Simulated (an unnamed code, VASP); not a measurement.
**GaN in two plane-wave programs**

Wanted: the spread between two codes on one cell, functional and k mesh. The two relaxations start from unlike cells of this crystal (the structure described is the unnamed code's start), so only their ends are compared.

Calculated with the unnamed code; plane waves, with VASP 6.6.1 beside it; BLYP with D3(BJ).

**1. Set-up**

It takes space group P6_3mc (No. 186, hexagonal). Conventional cell: a = 3.180 Å, b = 3.180 Å, c = 5.166 Å, α = 90.00°, β = 90.00°, γ = 120.00°. Nearest to Ga lie 4 N at 1.94 to 1.95 Å. Nearest to N lie 4 Ga at 1.94 to 1.95 Å. Farther neighbours and most contacts between anions are not listed.

Coordinates:

```xyz
4
Lattice="3.1800 0.0000 0.0000 -1.5900 2.7540 0.0000 0.0000 0.0000 5.1660" Properties=species:S:1:pos:R:3 pbc="T T T"
Ga    0.0000    1.8360    0.0000
Ga    1.5900    0.9180    2.5830
N     0.0000    1.8360    1.9373
N     1.5900    0.9180    4.5203
```

**2. VASP: relaxation of cell and atoms, BLYP with D3(BJ)**

The relaxed volume is the usual yardstick between codes: in a stiff, nearly cubic crystal its relative difference is about their pressure difference at one cell divided by the bulk modulus.

Lines of VASP's logs that name or quote its potential files are left out.

Input file INCAR:

```
SYSTEM = GaN
PREC = Accurate
ENCUT = 600
EDIFF = 1E-07
NELM = 120
ISMEAR = 0
SIGMA = 0.02
LREAL = .FALSE.
ALGO = Normal
GGA = B5
ALDAX = 1
AGGAX = 1
AGGAC = 1
ALDAC = 0
IVDW = 12
VDW_S6 = 1
VDW_S8 = 2.6996
VDW_A1 = 0.4298
VDW_A2 = 4.2359
NBANDS = 24
LORBIT = 11
LWAVE = .FALSE.
LCHARG = .FALSE.
ISIF = 3
IBRION = 2
NSW = 80
EDIFFG = -0.005
LASPH = .TRUE.
GGA_COMPAT = .FALSE.
NELMIN = 4
EFERMI = MIDGAP
```

Input file POSCAR:

```
GaN
1.0
    3.2089021916      0.0000000000      0.0000000000
   -1.6044510958      2.7789910380      0.0000000000
    0.0000000000      0.0000000000      5.2378431416
Ga N
2 2
Direct
    0.3333333333      0.6666666667      0.9994211198
    0.6666666667      0.3333333333      0.4994211198
    0.3333333333      0.6666666667      0.3755788802
    0.6666666667      0.3333333333      0.8755788802
```

Input file KPOINTS:

```
Automatic mesh
0
Gamma
9 9 6
0 0 0
```

Potentials, in the order of the species: Ga_d and N (PBE family, release 64).

Run with:

```sh
mpirun -np 1 vasp_std
```

Numbers of over 12 decimals in the logs are rounded to 6 here.

The program printed:

```text
[banner, memory and clock lines left out]
running    1 mpi-ranks, on    1 nodes
 distrk:  each k-point on    1 cores,    1 groups
 distr:  one band on    1 cores,    1 groups

 POSCAR found type information on POSCAR GaN
 POSCAR found :  2 types and       4 ions
|                                                                             |
|               ----> ADVICE to this user running VASP <----                  |
|                                                                             |
|     You enforced a specific xc type in the INCAR file but a different       |
|     [... a line on the potential file left out ...]
|     I HOPE YOU KNOW WHAT YOU ARE DOING!                                     |
|                                                                             |

 LDA part: xc-table for (Slater(with rela. corr.)+VWN5), standard interpolation
 POSCAR, INCAR and KPOINTS ok, starting setup
 FFT: planning ... GRIDC
 FFT: planning ... GRID_SOFT
 FFT: planning ... GRID
 WAVECAR not read
 entering main loop
       N       E                     dE             d eps       ncg     rms          rms(c)
DAV:   1     0.298836185006E+03    0.29884E+03   -0.19777E+04  2504   0.305E+03
DAV:   2     0.118501878746E+02   -0.28699E+03   -0.27379E+03  2512   0.560E+02
DAV:   3    -0.254825438506E+02   -0.37333E+02   -0.36981E+02  2704   0.156E+02
DAV:   4    -0.267756196646E+02   -0.12931E+01   -0.12904E+01  2992   0.327E+01
DAV:   5    -0.267990776229E+02   -0.23458E-01   -0.23445E-01  2720   0.382E+00    0.120E+01
DAV:   6    -0.218853144806E+02    0.49138E+01   -0.15904E+01  3920   0.585E+01    0.299E+00
DAV:   7    -0.220254172961E+02   -0.14010E+00   -0.19282E+00  2496   0.124E+01    0.272E+00
DAV:   8    -0.220118374481E+02    0.13580E-01   -0.22276E-01  3864   0.654E+00    0.725E-01
DAV:   9    -0.219963171014E+02    0.15520E-01   -0.73393E-02  3808   0.437E+00    0.390E-01
DAV:  10    -0.219970114894E+02   -0.69439E-03   -0.49593E-03  2576   0.608E-01    0.120E-01
DAV:  11    -0.219968206831E+02    0.19081E-03   -0.13654E-03  3352   0.650E-01    0.390E-02
DAV:  12    -0.219968323202E+02   -0.11637E-04   -0.13857E-04  2424   0.875E-02    0.349E-02
DAV:  13    -0.219968347473E+02   -0.24270E-05   -0.76113E-05  3848   0.103E-01    0.300E-02
DAV:  14    -0.219968299003E+02    0.48469E-05   -0.13956E-05  3320   0.360E-02    0.171E-02
DAV:  15    -0.219968292244E+02    0.67592E-06   -0.29140E-06  3240   0.125E-02    0.671E-03
DAV:  16    -0.219968292037E+02    0.20658E-07   -0.36585E-07  2448   0.519E-03
   1 F= -.24184240E+02 E0= -.24184240E+02  d E =-.241842E+02
 curvature:   0.00 expect dE= 0.000E+00 dE for cont linesearch  0.000E+00
 trial: gam= 0.00000 g(F)=  0.112E-06 g(S)=  0.224E-04 ort = 0.000E+00 (trialstep = 0.100E+01)
 search vector abs. value=  0.225E-04
 bond charge predicted
       N       E                     dE             d eps       ncg     rms          rms(c)
DAV:   1    -0.219949893520E+02    0.18399E-02   -0.33154E-03  2760   0.124E+00    0.921E-02
DAV:   2    -0.219948142975E+02    0.17505E-03   -0.40682E-04  3080   0.491E-01    0.440E-02
DAV:   3    -0.219947639728E+02    0.50325E-04   -0.93166E-05  3464   0.221E-01    0.910E-03
DAV:   4    -0.219947626134E+02    0.13594E-05   -0.12835E-05  2328   0.309E-02    0.766E-03
DAV:   5    -0.219947608412E+02    0.17722E-05   -0.10692E-06  3136   0.919E-03    0.457E-03
DAV:   6    -0.219947597155E+02    0.11257E-05   -0.11088E-06  3432   0.116E-02    0.379E-04
DAV:   7    -0.219947597143E+02    0.12051E-08   -0.42301E-08  1264   0.201E-03
   2 F= -.24184237E+02 E0= -.24184237E+02  d E =0.311970E-05
 trial-energy change:    0.000003  1 .order   -0.000001   -0.000023    0.000020
 step:   0.3821(harm=  0.5324)  dis= 0.00001  next Energy=   -24.184244 (dE=-0.406E-05)
 bond charge predicted
       N       E                     dE             d eps       ncg     rms          rms(c)
DAV:   1    -0.219961293283E+02   -0.13696E-02   -0.12611E-03  2728   0.771E-01    0.569E-02
DAV:   2    -0.219960644475E+02    0.64881E-04   -0.15481E-04  3040   0.302E-01    0.272E-02
DAV:   3    -0.219960456468E+02    0.18801E-04   -0.35738E-05  3464   0.137E-01    0.561E-03
DAV:   4    -0.219960449485E+02    0.69832E-06   -0.48651E-06  2304   0.190E-02    0.470E-03
DAV:   5    -0.219960441551E+02    0.79341E-06   -0.41075E-07  2520   0.576E-03    0.274E-03
DAV:   6    -0.219960435771E+02    0.57803E-06   -0.39777E-07  2056   0.719E-03    0.297E-04
DAV:   7    -0.219960435790E+02   -0.19254E-08   -0.50496E-08  1160   0.208E-03
   3 F= -.24184244E+02 E0= -.24184244E+02  d E =-.369611E-05
 curvature:  -0.24 expect dE=-0.660E-06 dE for cont linesearch -0.655E-06
 trial: gam=-0.22622 g(F)=  0.594E-07 g(S)=  0.271E-05 ort = 0.787E-05 (trialstep = 0.876E+00)
 search vector abs. value=  0.361E-06
 reached required accuracy - stopping structural energy minimisation
```

Parts of OUTCAR (step 2):

```text
ion  position               nearest neighbor table
   1  0.333  0.667  0.999-   4 1.96   4 1.96   4 1.96   3 1.97
   2  0.667  0.333  0.499-   3 1.96   3 1.96   3 1.96   4 1.97
   3  0.333  0.667  0.376-   2 1.96   2 1.96   2 1.96   1 1.97
   4  0.667  0.333  0.876-   1 1.96   1 1.96   1 1.96   2 1.97

  LATTYP: Found a hexagonal cell.
 ALAT       =     3.2089021916
 C/A-ratio  =     1.6322850710

 Subroutine GETGRP returns: Found 12 space group operations
 (whereof  6 operations were pure point group operations)

The static configuration has the point symmetry C_3v.
 The point group associated with its full space group is C_6v.

 Found     48 irreducible k-points:

   k-points           NKPTS =     48   k-points in BZ     NKDIM =     48   number of bands    NBANDS=     24

   dimension x,y,z NGX =    28 NGY =   28 NGZ =   42
   dimension x,y,z NGXF=    56 NGYF=   56 NGZF=   84

   ENCUT  =  600.0 eV  44.10 Ry    6.64 a.u.   6.41  6.41 10.46*2*pi/ulx,y,z

   NELECT =      36.0000    total number of electrons

 k-points in reciprocal lattice and weights: Automatic mesh
   0.00000000  0.00000000  0.00000000       0.002
   0.11111111  0.00000000  0.00000000       0.012
   0.22222222  0.00000000  0.00000000       0.012
   0.33333333  0.00000000  0.00000000       0.012
   0.44444444  0.00000000  0.00000000       0.012
   0.11111111  0.11111111  0.00000000       0.012
   0.22222222  0.11111111  0.00000000       0.025
   0.33333333  0.11111111  0.00000000       0.025
   0.44444444  0.11111111  0.00000000       0.012
[...]
0.33333333  0.22222222  0.50000000       0.025
   0.33333333  0.33333333  0.50000000       0.004

 Edisp (eV)   -2.18948

 average (electrostatic) potential at core
       1 -63.4582       2 -63.4582       3 -61.9850       4 -61.9850

 E-fermi :   6.4026

 k-point     1 :       0.0000    0.0000    0.0000
  band No.  band energies     occupation
    ...
     14       4.4961      2.00000
     15       4.4961      2.00000
     16       5.4338      2.00000
     17       5.4861      2.00000
     18       5.4861      2.00000
     19       7.3191      0.00000
     20       9.6467      0.00000
     21      14.6278      0.00000
     22      15.2822      0.00000
     23      15.2822      0.00000
    ...

 k-point     2 :       0.1111    0.0000    0.0000
  band No.  band energies     occupation
    ...
     14       3.6608      2.00000
     15       4.2580      2.00000
     16       4.5164      2.00000
     17       5.3174      2.00000
     18       5.3791      2.00000
     19       8.2000      0.00000
     20      10.3370      0.00000
     21      14.2379      0.00000
     22      14.6672      0.00000
     23      15.5670      0.00000
    ...

 k-point     3 :       0.2222    0.0000    0.0000
  band No.  band energies     occupation
    ...
     14       2.0395      2.00000
     15       3.0260      2.00000
     16       3.7295      2.00000
     17       4.9380      2.00000
     18       5.0908      2.00000
     19       9.4099      0.00000
     20      11.2618      0.00000
     21      13.0724      0.00000
     22      14.1473      0.00000
     23      15.5454      0.00000
    ...

 Edisp (eV)   -2.18820

  Total      -0.00897    -0.00897    -0.00797     0.00000     0.00000     0.00000
  in kB      -0.30781    -0.30781    -0.27340     0.00000     0.00000     0.00000
  external pressure =       -0.30 kB  Pullay stress =        0.00 kB

  energy-cutoff  :      600.00
  volume of cell :       46.69
      direct lattice vectors                 reciprocal lattice vectors
     3.208531449  0.000000000  0.000000000     0.311669066  0.179942205 -0.000000000
    -1.604265724  2.778669965  0.000000000     0.000000000  0.359884410 -0.000000000
     0.000000000  0.000000000  5.237250483     0.000000000 -0.000000000  0.190939884

 POSITION                                       TOTAL-FORCE (eV/Angst)
 -----------------------------------------------------------------------------------
     -0.00000      1.85245      5.23423        -0.000000      0.000000      0.000555
      1.60427      0.92622      2.61561         0.000000      0.000000      0.000555
     -0.00000      1.85245      1.96699        -0.000000      0.000000     -0.000555
      1.60427      0.92622      4.58561         0.000000     -0.000000     -0.000555
 -----------------------------------------------------------------------------------
    total drift:                                0.000000      0.000001      0.000038

  FREE ENERGIE OF THE ION-ELECTRON SYSTEM (eV)
  ---------------------------------------------------
  free  energy   TOTEN  =       -24.1842441244 eV

  energy  without entropy=      -24.1842441244  energy(sigma->0) =      -24.18424412

 reached required accuracy - stopping structural energy minimisation

 total charge
# of ion       s       p       d       tot
------------------------------------------
    1        0.787   0.857  10.165  11.809
    2        0.787   0.857  10.165  11.809
    3        1.221   2.523   0.000   3.744
    4        1.221   2.523   0.000   3.744
--------------------------------------------------
tot          4.016   6.761  20.330  31.107

[... 3 further parts left out ...]
```

(Part 1 of 2 ends here.)

[Lines on the potential files, build, host, timing and source positions are cut from VASP's logs without a mark.]

[Logs are printed without paths, hosts, clocks, repeated set-up lines and the standing remarks that a program may print on its own settings, such as how far it seeks lower states.]

[Hosts, paths, dates, database ids (printed as entryN), source tags and the programs' standing remarks are cut or masked in the printed files.]

[VASP runs that did not converge can be left out without a line of their own.]
